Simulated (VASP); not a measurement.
# Sb2Au (Pa-3) in VASP: notebook

The runs below take Sb2Au through single point, with r2SCAN.

Everything below comes from runs of VASP 6.6.1. Logs are shortened: lines on timing, memory, paths and dates and some standing lists are left out, and cuts for length are marked.

### 1 The cell of the first run

It takes space group Pa-3 (No. 205, cubic). Conventional cell: a = 6.693 Å, b = 6.693 Å, c = 6.693 Å, α = 90.00°, β = 90.00°, γ = 90.00°. Sb (site symmetry 3) has 3 Au at 2.78 Å and 7 Sb at 2.87 to 3.75 Å within 3.8 Å. Within 3.7 Å of Au (site symmetry -3) lie 6 Sb at 2.78 Å.

### 2 Single point, r2SCAN

Contents of POSCAR:

```
Sb2Au
1.0
    6.6926006800      0.0000000000      0.0000000000
    0.0000000000      6.6926006800      0.0000000000
    0.0000000000      0.0000000000      6.6926006800
Sb Au
8 4
Direct
    0.3763555091      0.3763555091      0.3763555091
    0.1236444909      0.6236444909      0.8763555091
    0.8763555091      0.1236444909      0.6236444909
    0.6236444909      0.8763555091      0.1236444909
    0.6236444909      0.6236444909      0.6236444909
    0.8763555091      0.3763555091      0.1236444909
    0.1236444909      0.8763555091      0.3763555091
    0.3763555091      0.1236444909      0.8763555091
    0.0000000000      0.0000000000      0.0000000000
    0.5000000000      0.0000000000      0.5000000000
    0.5000000000      0.5000000000      0.0000000000
    0.0000000000      0.5000000000      0.5000000000
```

Contents of INCAR.step1:

```
PREC = Accurate
ENCUT = 550
ISMEAR = -1
SIGMA = 0.1
LREAL = False
LASPH = True
NELM = 120
NBANDS = 54
GGA = PE
ALGO = Normal
EDIFF = 1E-5
LWAVE = True
LCHARG = False
GGA_COMPAT = False
```

Contents of INCAR.step2:

```
PREC = Accurate
ENCUT = 550
EDIFF = 1E-6
ISMEAR = -1
SIGMA = 0.1
LREAL = False
LASPH = True
NELM = 120
ALGO = Normal
ISIF = 2
LWAVE = False
LCHARG = True
METAGGA = R2SCAN
LMIXTAU = True
LELF = True
LVHAR = True
NBANDS = 54
ISTART = 1
GGA_COMPAT = False
```

Contents of KPOINTS:

```
regular mesh
0
Gamma
  5 5 5
```

Potentials or basis: VASP PAW PBE potentials, release 64 (Sb, Au).

Command:

```sh
$ cat potpaw_PBE.64/Sb/POTCAR potpaw_PBE.64/Au/POTCAR > POTCAR
$ cp INCAR.step1 INCAR
$ mpirun -np 1 vasp_std > vasp.out
$ cp INCAR.step2 INCAR
$ mpirun -np 1 vasp_std > vasp.out
```

OUTCAR:

```text
PREC = Accurate
   ENCUT = 550
   EDIFF = 1E-6
   ISMEAR = -1
   LREAL = False
   LASPH = True
   NELM = 120
   ISIF = 2
   METAGGA = R2SCAN
   ISTART = 1

 ion  position               nearest neighbor table
   1  0.376  0.376  0.376-  10 2.78  11 2.78  12 2.78   5 2.87   6 3.75   7 3.75   8 3.75   8 3.75
                             7 3.75   6 3.75
   2  0.124  0.624  0.876-   9 2.78  11 2.78  12 2.78   6 2.87   5 3.75   7 3.75   8 3.75   7 3.75
                             8 3.75   5 3.75
   3  0.876  0.124  0.624-   9 2.78  10 2.78  12 2.78   7 2.87   6 3.75   5 3.75   8 3.75   6 3.75
                             5 3.75   8 3.75
   4  0.624  0.876  0.124-   9 2.78  10 2.78  11 2.78   8 2.87   6 3.75   7 3.75   5 3.75   5 3.75
                             6 3.75   7 3.75
   5  0.624  0.624  0.624-  10 2.78  11 2.78  12 2.78   1 2.87   2 3.75   3 3.75   4 3.75   4 3.75
                             3 3.75   2 3.75
   6  0.876  0.376  0.124-   9 2.78  11 2.78  12 2.78   2 2.87   1 3.75   3 3.75   4 3.75   3 3.75
                             4 3.75   1 3.75
   7  0.124  0.876  0.376-   9 2.78  10 2.78  12 2.78   3 2.87   2 3.75   1 3.75   4 3.75   2 3.75
                             1 3.75   4 3.75
   8  0.376  0.124  0.876-   9 2.78  10 2.78  11 2.78   4 2.87   2 3.75   3 3.75   1 3.75   1 3.75
                             2 3.75   3 3.75
   9  0.000  0.000  0.000-   2 2.78   3 2.78   4 2.78   6 2.78   7 2.78   8 2.78
  10  0.500  0.000  0.500-   1 2.78   3 2.78   4 2.78   5 2.78   7 2.78   8 2.78
  11  0.500  0.500  0.000-   1 2.78   2 2.78   4 2.78   5 2.78   6 2.78   8 2.78
  12  0.000  0.500  0.500-   1 2.78   2 2.78   3 2.78   5 2.78   6 2.78   7 2.78

  LATTYP: Found a simple cubic cell.
 ALAT       =     6.6926006800

  Lattice vectors:

 A1 = (   6.6926006800,   0.0000000000,   0.0000000000)
 A2 = (   0.0000000000,   6.6926006800,   0.0000000000)
 A3 = (   0.0000000000,   0.0000000000,   6.6926006800)

Analysis of symmetry for initial positions (statically):
=====================================================================
 Subroutine PRICEL returns:
 Original cell was already a primitive cell.

 Routine SETGRP: Setting up the symmetry group for a
 simple cubic supercell.

 Subroutine GETGRP returns: Found 24 space group operations
 (whereof  6 operations were pure point group operations)
 out of a pool of 48 trial point group operations.

The static configuration has the point symmetry S_6 .
 The point group associated with its full space group is T_h .

Analysis of symmetry for dynamics (positions and initial velocities):
[... 131 lines left out ...]
   EMIN   =  10.00;   EMAX   =-10.00  energy-range for DOS
   EFERMI =   0.00;   METHOD = LEGACY
   ISMEAR =    -1;   SIGMA  =   0.10  broadening in eV -4-tet -1-fermi 0-gaus
   EFERMI_NEDOS =   21; number of points for ismear=-14 and -15
   IALGO  =     38    algorithm
   IMIX   =      4    mixing-type and parameters
     AMIX     =   0.40;   BMIX     =  1.00
     AMIX_MAG =   1.60;   BMIX_MAG =  1.00
  volume/ion in A,a.u.               =      24.98       168.58
  Fermi-wavevector in a.u.,A,eV,Ry     =   1.071288  2.024441 15.614842  1.147659
  Thomas-Fermi vector in A             =   2.207024
   LORBIT       =      0    0 simple, 1 ext, 2 COOP (PROOUT), +10 PAW based schemes
   METAGGA = R2SCAN    functional components
   LHFCALC =     F    Hartree Fock is set to
   AEXX    =    0.0000 exact exchange contribution
   IVDW    =     0    specifies the selected vdW correction
   LEPSILON=     F    determine dielectric tensor
   LRPA    =     F    only Hartree local field effects (RPA)
 non-spin polarized calculation
  energy-cutoff  :      550.00
  volume of cell :      299.77
 maximum number of plane-waves:      8796
 NGX is ok and might be reduce to    54
   NGX = 25   NGY = 25   NGZ = 25

 number of electron      83.9999991 magnetization

 Free energy of the ion-electron system (eV)
  ---------------------------------------------------
  ext. energy  EPLUGINS =         0.00000000
  ---------------------------------------------------
  free energy    TOTEN  =      -408.87710945 eV

  energy without entropy =     -408.73838521  energy(sigma->0) =     -408.80774733

 E-fermi :   8.0439     XC(G=0): -11.0180

 val. band max:        7.9879200111   @ k =   0.4000   0.2000   0.0000
 cond. band min:       8.2717458435   @ k =   0.4000   0.4000   0.2000
 fundamental gap:      0.2838258324
 Fermi energy:         8.0438848147

 k-point     1 :       0.0000    0.0000    0.0000
  band No.  band energies     occupation
      1      -4.8336      2.00000
      2      -2.8532      2.00000
      3      -2.8532      2.00000
      4      -2.8532      2.00000
      5      -1.2692      2.00000
      6      -1.2692      2.00000
[... 616 lines left out ...]
     53      11.7612      0.00000
     54      12.4450      0.00000

------------------------ aborting loop because EDIFF is reached ----------------------------------------

  FORCE on cell =-STRESS in cart. coord.  units (eV):
  Direction    XX          YY          ZZ          XY          YZ          ZX
  --------------------------------------------------------------------------------------
  -------------------------------------------------------------------------------------
  Total        2.9184870      2.9184870      2.9184870      0.0000000     -0.0000000     -0.0000000
  in kB       15.5985277     15.5985277     15.5985277      0.0000000     -0.0000000     -0.0000000
  external PRESSURE =      15.5985277 kB  Pullay stress =       0.0000000 kB

 VOLUME and BASIS-vectors are now :
 -----------------------------------------------------------------------------
  energy-cutoff  :      550.00
  volume of cell :      299.77
      direct lattice vectors                 reciprocal lattice vectors
     6.692600680  0.000000000  0.000000000     0.149418746  0.000000000  0.000000000
     0.000000000  6.692600680  0.000000000     0.000000000  0.149418746  0.000000000
     0.000000000  0.000000000  6.692600680     0.000000000  0.000000000  0.149418746

 POSITION                                       TOTAL-FORCE (eV/Angst)
 -----------------------------------------------------------------------------------
      2.51880      2.51880      2.51880        -0.018911     -0.018911     -0.018911
      0.82750      4.17380      5.86510         0.018911      0.018911     -0.018911
      5.86510      0.82750      4.17380        -0.018911      0.018911      0.018911
      4.17380      5.86510      0.82750         0.018911     -0.018911      0.018911
      4.17380      4.17380      4.17380         0.018911      0.018911      0.018911
      5.86510      2.51880      0.82750        -0.018911     -0.018911      0.018911
      0.82750      5.86510      2.51880         0.018911     -0.018911     -0.018911
      2.51880      0.82750      5.86510        -0.018911      0.018911     -0.018911
      0.00000      0.00000      0.00000         0.000000      0.000000     -0.000000
      3.34630      0.00000      3.34630         0.000000      0.000000     -0.000000
      3.34630      3.34630      0.00000         0.000000      0.000000     -0.000000
      0.00000      3.34630      3.34630         0.000000      0.000000     -0.000000
 -----------------------------------------------------------------------------------
    total drift:                                0.000000      0.000000      0.000000

  FREE ENERGIE OF THE ION-ELECTRON SYSTEM (eV)
  ---------------------------------------------------
  free  energy   TOTEN  =      -408.8771094525 eV

  energy  without entropy=     -408.7383852092  energy(sigma->0) =     -408.80774733
```

OSZICAR.step1:

```text
N       E                     dE             d eps       ncg     rms          rms(c)
DAV:   1     0.532563106686E+03    0.53256E+03   -0.33898E+04  1188   0.139E+03
DAV:   2    -0.139348605980E+02   -0.54650E+03   -0.52273E+03  1348   0.249E+02
DAV:   3    -0.493141393484E+02   -0.35379E+02   -0.34260E+02  1408   0.647E+01
DAV:   4    -0.500782272590E+02   -0.76409E+00   -0.75901E+00  1354   0.990E+00
DAV:   5    -0.500898189955E+02   -0.11592E-01   -0.11587E-01  1410   0.138E+00    0.161E+01
DAV:   6    -0.471715591440E+02    0.29183E+01   -0.17167E+01  1278   0.248E+01    0.117E+01
DAV:   7    -0.469912371919E+02    0.18032E+00   -0.15272E+00  1272   0.672E+00    0.660E+00
DAV:   8    -0.469383885178E+02    0.52849E-01   -0.29245E-01  1278   0.223E+00    0.129E+00
DAV:   9    -0.469215467391E+02    0.16842E-01   -0.80696E-02  1278   0.175E+00    0.329E-01
DAV:  10    -0.469220639134E+02   -0.51717E-03   -0.50213E-03  1324   0.246E-01    0.657E-02
DAV:  11    -0.469220618039E+02    0.21095E-05   -0.12118E-04  1408   0.415E-02    0.303E-02
DAV:  12    -0.469220569022E+02    0.49017E-05   -0.12760E-05   744   0.168E-02
   1 F= -.46922057E+02 E0= -.46848015E+02  d E =-.148084E+00
```

It took 22 min on 1 thread of Oxide Virtual Turin-like, shared host; peak memory 0.47 GiB.

Results:

- Free energy: -408.8771 eV
- Pressure: 1.6 GPa
- Largest force: 0.033 eV/Å
- Band gap on the k mesh: zero (bands 42 and 43 overlap by 1.35 eV)

Forces in eV/Å, atoms in the order of the input:
```
Sb  -0.019 -0.019 -0.019
Sb   0.019  0.019 -0.019
Sb  -0.019  0.019  0.019
Sb   0.019 -0.019  0.019
Sb   0.019  0.019  0.019
Sb  -0.019 -0.019  0.019
Sb   0.019 -0.019 -0.019
Sb  -0.019  0.019 -0.019
Au   0.000  0.000  0.000
Au   0.000  0.000  0.000
Au   0.000  0.000  0.000
Au   0.000  0.000  0.000
```

Levels at points of the mesh, in eV from the Fermi level:
```csv
k point,band 39,band 40,band 41,band 42,band 43,band 44,band 45,band 46,band 47,band 48
"(0.00, 0.00, 0.00)",-1.49,-1.49,-1.03,-1.03,-1.03,0.95,2.04,2.04,2.04,3.12
```

Caveat: the PAW data sets were made with another functional, which shifts forces and pressure a little; spin-orbit coupling is left out, which moves the levels of the heavy elements.

### 3 Single point, r2SCAN

This run uses another cell than the first one, of 25.49 Å³/atom.

Contents of POSCAR:

```
Sb2Au
1.0
    6.7378223278      0.0000000000      0.0000000000
    0.0000000000      6.7378223278      0.0000000000
    0.0000000000      0.0000000000      6.7378223278
Sb Au
8 4
Direct
    0.3766951419      0.3766951419      0.3766951419
    0.1233048581      0.6233048581      0.8766951419
    0.8766951419      0.1233048581      0.6233048581
    0.6233048581      0.8766951419      0.1233048581
    0.6233048581      0.6233048581      0.6233048581
    0.8766951419      0.3766951419      0.1233048581
    0.1233048581      0.8766951419      0.3766951419
    0.3766951419      0.1233048581      0.8766951419
    0.0000000000      0.0000000000      0.0000000000
    0.5000000000      0.0000000000      0.5000000000
    0.5000000000      0.5000000000      0.0000000000
    0.0000000000      0.5000000000      0.5000000000
```

Contents of INCAR.step1:

```
SYSTEM = Sb2Au
PREC = Accurate ; ENCUT = 550
ISMEAR = -1 ; SIGMA = 0.1
LREAL = .FALSE. ; LASPH = .TRUE.
NELM = 120 ; NBANDS = 54
GGA = PE ; ALGO = Normal
EDIFF = 1E-5 ; LWAVE = .TRUE.
LCHARG = .FALSE. ; GGA_COMPAT = .FALSE.
```

Contents of INCAR.step2:

```
SYSTEM = Sb2Au
PREC = Accurate ; ENCUT = 550
EDIFF = 1E-6 ; ISMEAR = -1
SIGMA = 0.1 ; LREAL = .FALSE.
LASPH = .TRUE. ; NELM = 120
ALGO = Normal ; ISIF = 2
LWAVE = .FALSE. ; LCHARG = .FALSE.
METAGGA = R2SCAN ; LMIXTAU = .TRUE.
NBANDS = 54 ; ISTART = 1
GGA_COMPAT = .FALSE.
```

Contents of KPOINTS:

```
Automatic mesh
0
G
  5 5 5
  0 0 0
```

Potentials or basis: VASP PAW PBE potentials, release 64 (Sb, Au).

Command:

```sh
$ cat potpaw_PBE.64/Sb/POTCAR potpaw_PBE.64/Au/POTCAR > POTCAR
$ cp INCAR.step1 INCAR
$ mpirun -np 1 vasp_std > vasp.out
$ cp INCAR.step2 INCAR
$ mpirun -np 1 vasp_std > vasp.out
```

OUTCAR:

```text
SYSTEM = Sb2Au
   PREC = Accurate
   ENCUT = 550
   EDIFF = 1E-6
   ISMEAR = -1
   LREAL = .FALSE.
   LASPH = .TRUE.
   NELM = 120
   ISIF = 2
   METAGGA = R2SCAN
   ISTART = 1

 ion  position               nearest neighbor table
   1  0.377  0.377  0.377-  10 2.80  11 2.80  12 2.80   5 2.88   6 3.78   7 3.78   8 3.78   8 3.78
                             7 3.78   6 3.78
   2  0.123  0.623  0.877-   9 2.80  11 2.80  12 2.80   6 2.88   5 3.78   7 3.78   8 3.78   7 3.78
                             8 3.78   5 3.78
   3  0.877  0.123  0.623-   9 2.80  10 2.80  12 2.80   7 2.88   6 3.78   5 3.78   8 3.78   6 3.78
                             5 3.78   8 3.78
   4  0.623  0.877  0.123-   9 2.80  10 2.80  11 2.80   8 2.88   6 3.78   7 3.78   5 3.78   5 3.78
                             6 3.78   7 3.78
   5  0.623  0.623  0.623-  10 2.80  11 2.80  12 2.80   1 2.88   2 3.78   3 3.78   4 3.78   4 3.78
                             3 3.78   2 3.78
   6  0.877  0.377  0.123-   9 2.80  11 2.80  12 2.80   2 2.88   1 3.78   3 3.78   4 3.78   3 3.78
                             4 3.78   1 3.78
   7  0.123  0.877  0.377-   9 2.80  10 2.80  12 2.80   3 2.88   2 3.78   1 3.78   4 3.78   2 3.78
                             1 3.78   4 3.78
   8  0.377  0.123  0.877-   9 2.80  10 2.80  11 2.80   4 2.88   2 3.78   3 3.78   1 3.78   1 3.78
                             2 3.78   3 3.78
   9  0.000  0.000  0.000-   2 2.80   3 2.80   4 2.80   6 2.80   7 2.80   8 2.80
  10  0.500  0.000  0.500-   1 2.80   3 2.80   4 2.80   5 2.80   7 2.80   8 2.80
  11  0.500  0.500  0.000-   1 2.80   2 2.80   4 2.80   5 2.80   6 2.80   8 2.80
  12  0.000  0.500  0.500-   1 2.80   2 2.80   3 2.80   5 2.80   6 2.80   7 2.80

  LATTYP: Found a simple cubic cell.
 ALAT       =     6.7378223278

  Lattice vectors:

 A1 = (   6.7378223278,   0.0000000000,   0.0000000000)
 A2 = (   0.0000000000,   6.7378223278,   0.0000000000)
 A3 = (   0.0000000000,   0.0000000000,   6.7378223278)

Analysis of symmetry for initial positions (statically):
=====================================================================
 Subroutine PRICEL returns:
 Original cell was already a primitive cell.

[... 163 lines left out ...]
 maximum number of plane-waves:      9045
 NGX is ok and might be reduce to    54
   NGX = 25   NGY = 25   NGZ = 25

 number of electron      84.0000008 magnetization

 Free energy of the ion-electron system (eV)
  ---------------------------------------------------
  ext. energy  EPLUGINS =         0.00000000
  ---------------------------------------------------
  free energy    TOTEN  =      -408.90293432 eV

  energy without entropy =     -408.76165752  energy(sigma->0) =     -408.83229592

 E-fermi :   7.7514     XC(G=0): -10.9133

 val. band max:        7.7182902342   @ k =   0.4000   0.2000   0.0000
 cond. band min:       7.9715372227   @ k =   0.4000   0.4000   0.2000
 fundamental gap:      0.2532469884
 Fermi energy:         7.7514313008

 k-point     1 :       0.0000    0.0000    0.0000
  band No.  band energies     occupation
      1      -4.9472      2.00000
      2      -3.0300      2.00000
      3      -3.0300      2.00000
      4      -3.0300      2.00000
      5      -1.4672      2.00000
      6      -1.4672      2.00000
[... 616 lines left out ...]
     53      11.4125      0.00000
     54      12.0853      0.00000

------------------------ aborting loop because EDIFF is reached ----------------------------------------

  FORCE on cell =-STRESS in cart. coord.  units (eV):
  Direction    XX          YY          ZZ          XY          YZ          ZX
  --------------------------------------------------------------------------------------
  -------------------------------------------------------------------------------------
  Total       -0.2934712     -0.2934712     -0.2934712     -0.0000000     -0.0000000      0.0000000
  in kB       -1.5371540     -1.5371540     -1.5371540     -0.0000000     -0.0000000      0.0000000
  external PRESSURE =      -1.5371540 kB  Pullay stress =       0.0000000 kB

 VOLUME and BASIS-vectors are now :
 -----------------------------------------------------------------------------
  energy-cutoff  :      550.00
  volume of cell :      305.89
      direct lattice vectors                 reciprocal lattice vectors
     6.737822328  0.000000000  0.000000000     0.148415905  0.000000000  0.000000000
     0.000000000  6.737822328  0.000000000     0.000000000  0.148415905  0.000000000
     0.000000000  0.000000000  6.737822328     0.000000000  0.000000000  0.148415905

 POSITION                                       TOTAL-FORCE (eV/Angst)
 -----------------------------------------------------------------------------------
      2.53810      2.53810      2.53810        -0.016200     -0.016200     -0.016200
      0.83081      4.19972      5.90702         0.016200      0.016200     -0.016200
      5.90702      0.83081      4.19972        -0.016200      0.016200      0.016200
      4.19972      5.90702      0.83081         0.016200     -0.016200      0.016200
      4.19972      4.19972      4.19972         0.016200      0.016200      0.016200
      5.90702      2.53810      0.83081        -0.016200     -0.016200      0.016200
      0.83081      5.90702      2.53810         0.016200     -0.016200     -0.016200
      2.53810      0.83081      5.90702        -0.016200      0.016200     -0.016200
      0.00000      0.00000      0.00000         0.000000      0.000000      0.000000
      3.36891      0.00000      3.36891         0.000000      0.000000      0.000000
      3.36891      3.36891      0.00000         0.000000      0.000000      0.000000
      0.00000      3.36891      3.36891         0.000000      0.000000      0.000000
 -----------------------------------------------------------------------------------
    total drift:                               -0.000000      0.000000      0.000000

  FREE ENERGIE OF THE ION-ELECTRON SYSTEM (eV)
  ---------------------------------------------------
  free  energy   TOTEN  =      -408.9029343159 eV

  energy  without entropy=     -408.7616575220  energy(sigma->0) =     -408.83229592
```

OUTCAR.step1:

```text
SYSTEM = Sb2Au
   PREC = Accurate
   ENCUT = 550
   ISMEAR = -1
   LREAL = .FALSE.
   LASPH = .TRUE.
[... 881 lines left out ...]
      3.36891      0.00000      3.36891        -0.000000      0.000000     -0.000000
      3.36891      3.36891      0.00000        -0.000000      0.000000     -0.000000
      0.00000      3.36891      3.36891        -0.000000      0.000000     -0.000000
 -----------------------------------------------------------------------------------
    total drift:                               -0.000000      0.000000      0.000000

  FREE ENERGIE OF THE ION-ELECTRON SYSTEM (eV)
  ---------------------------------------------------
  free  energy   TOTEN  =       -47.0107655883 eV

  energy  without entropy=      -46.8596689782  energy(sigma->0) =      -46.93521728
```

Run time: 20 min. Hardware: 1 thread of Oxide Virtual Turin-like, shared host; peak memory 0.47 GiB.

What came out:

| Quantity | Value |
| --- | --- |
| Free energy | -408.9029 eV |
| Pressure | -0.2 GPa |
| Largest force | 0.028 eV/Å |
| Band gap on the k mesh | zero (bands 42 and 43 overlap by 1.31 eV) |

Forces in eV/Å, atoms in the order of the input:
```
Sb  -0.016 -0.016 -0.016
Sb   0.016  0.016 -0.016
Sb  -0.016  0.016  0.016
Sb   0.016 -0.016  0.016
Sb   0.016  0.016  0.016
Sb  -0.016 -0.016  0.016
Sb   0.016 -0.016 -0.016
Sb  -0.016  0.016 -0.016
Au   0.000  0.000  0.000
Au   0.000  0.000  0.000
Au   0.000  0.000  0.000
Au   0.000  0.000  0.000
```

Levels at points of the mesh, in eV from the Fermi level:
```csv
k point,band 39,band 40,band 41,band 42,band 43,band 44,band 45,band 46,band 47,band 48
"(0.00, 0.00, 0.00)",-1.47,-1.47,-0.99,-0.99,-0.99,1.02,2.01,2.01,2.01,3.02
```

Caveat: the PAW data sets were made with another functional, which shifts forces and pressure a little; spin-orbit coupling is left out, which moves the levels of the heavy elements.

The gap in the log of VASP goes by the Fermi energy; the results here count the filled bands.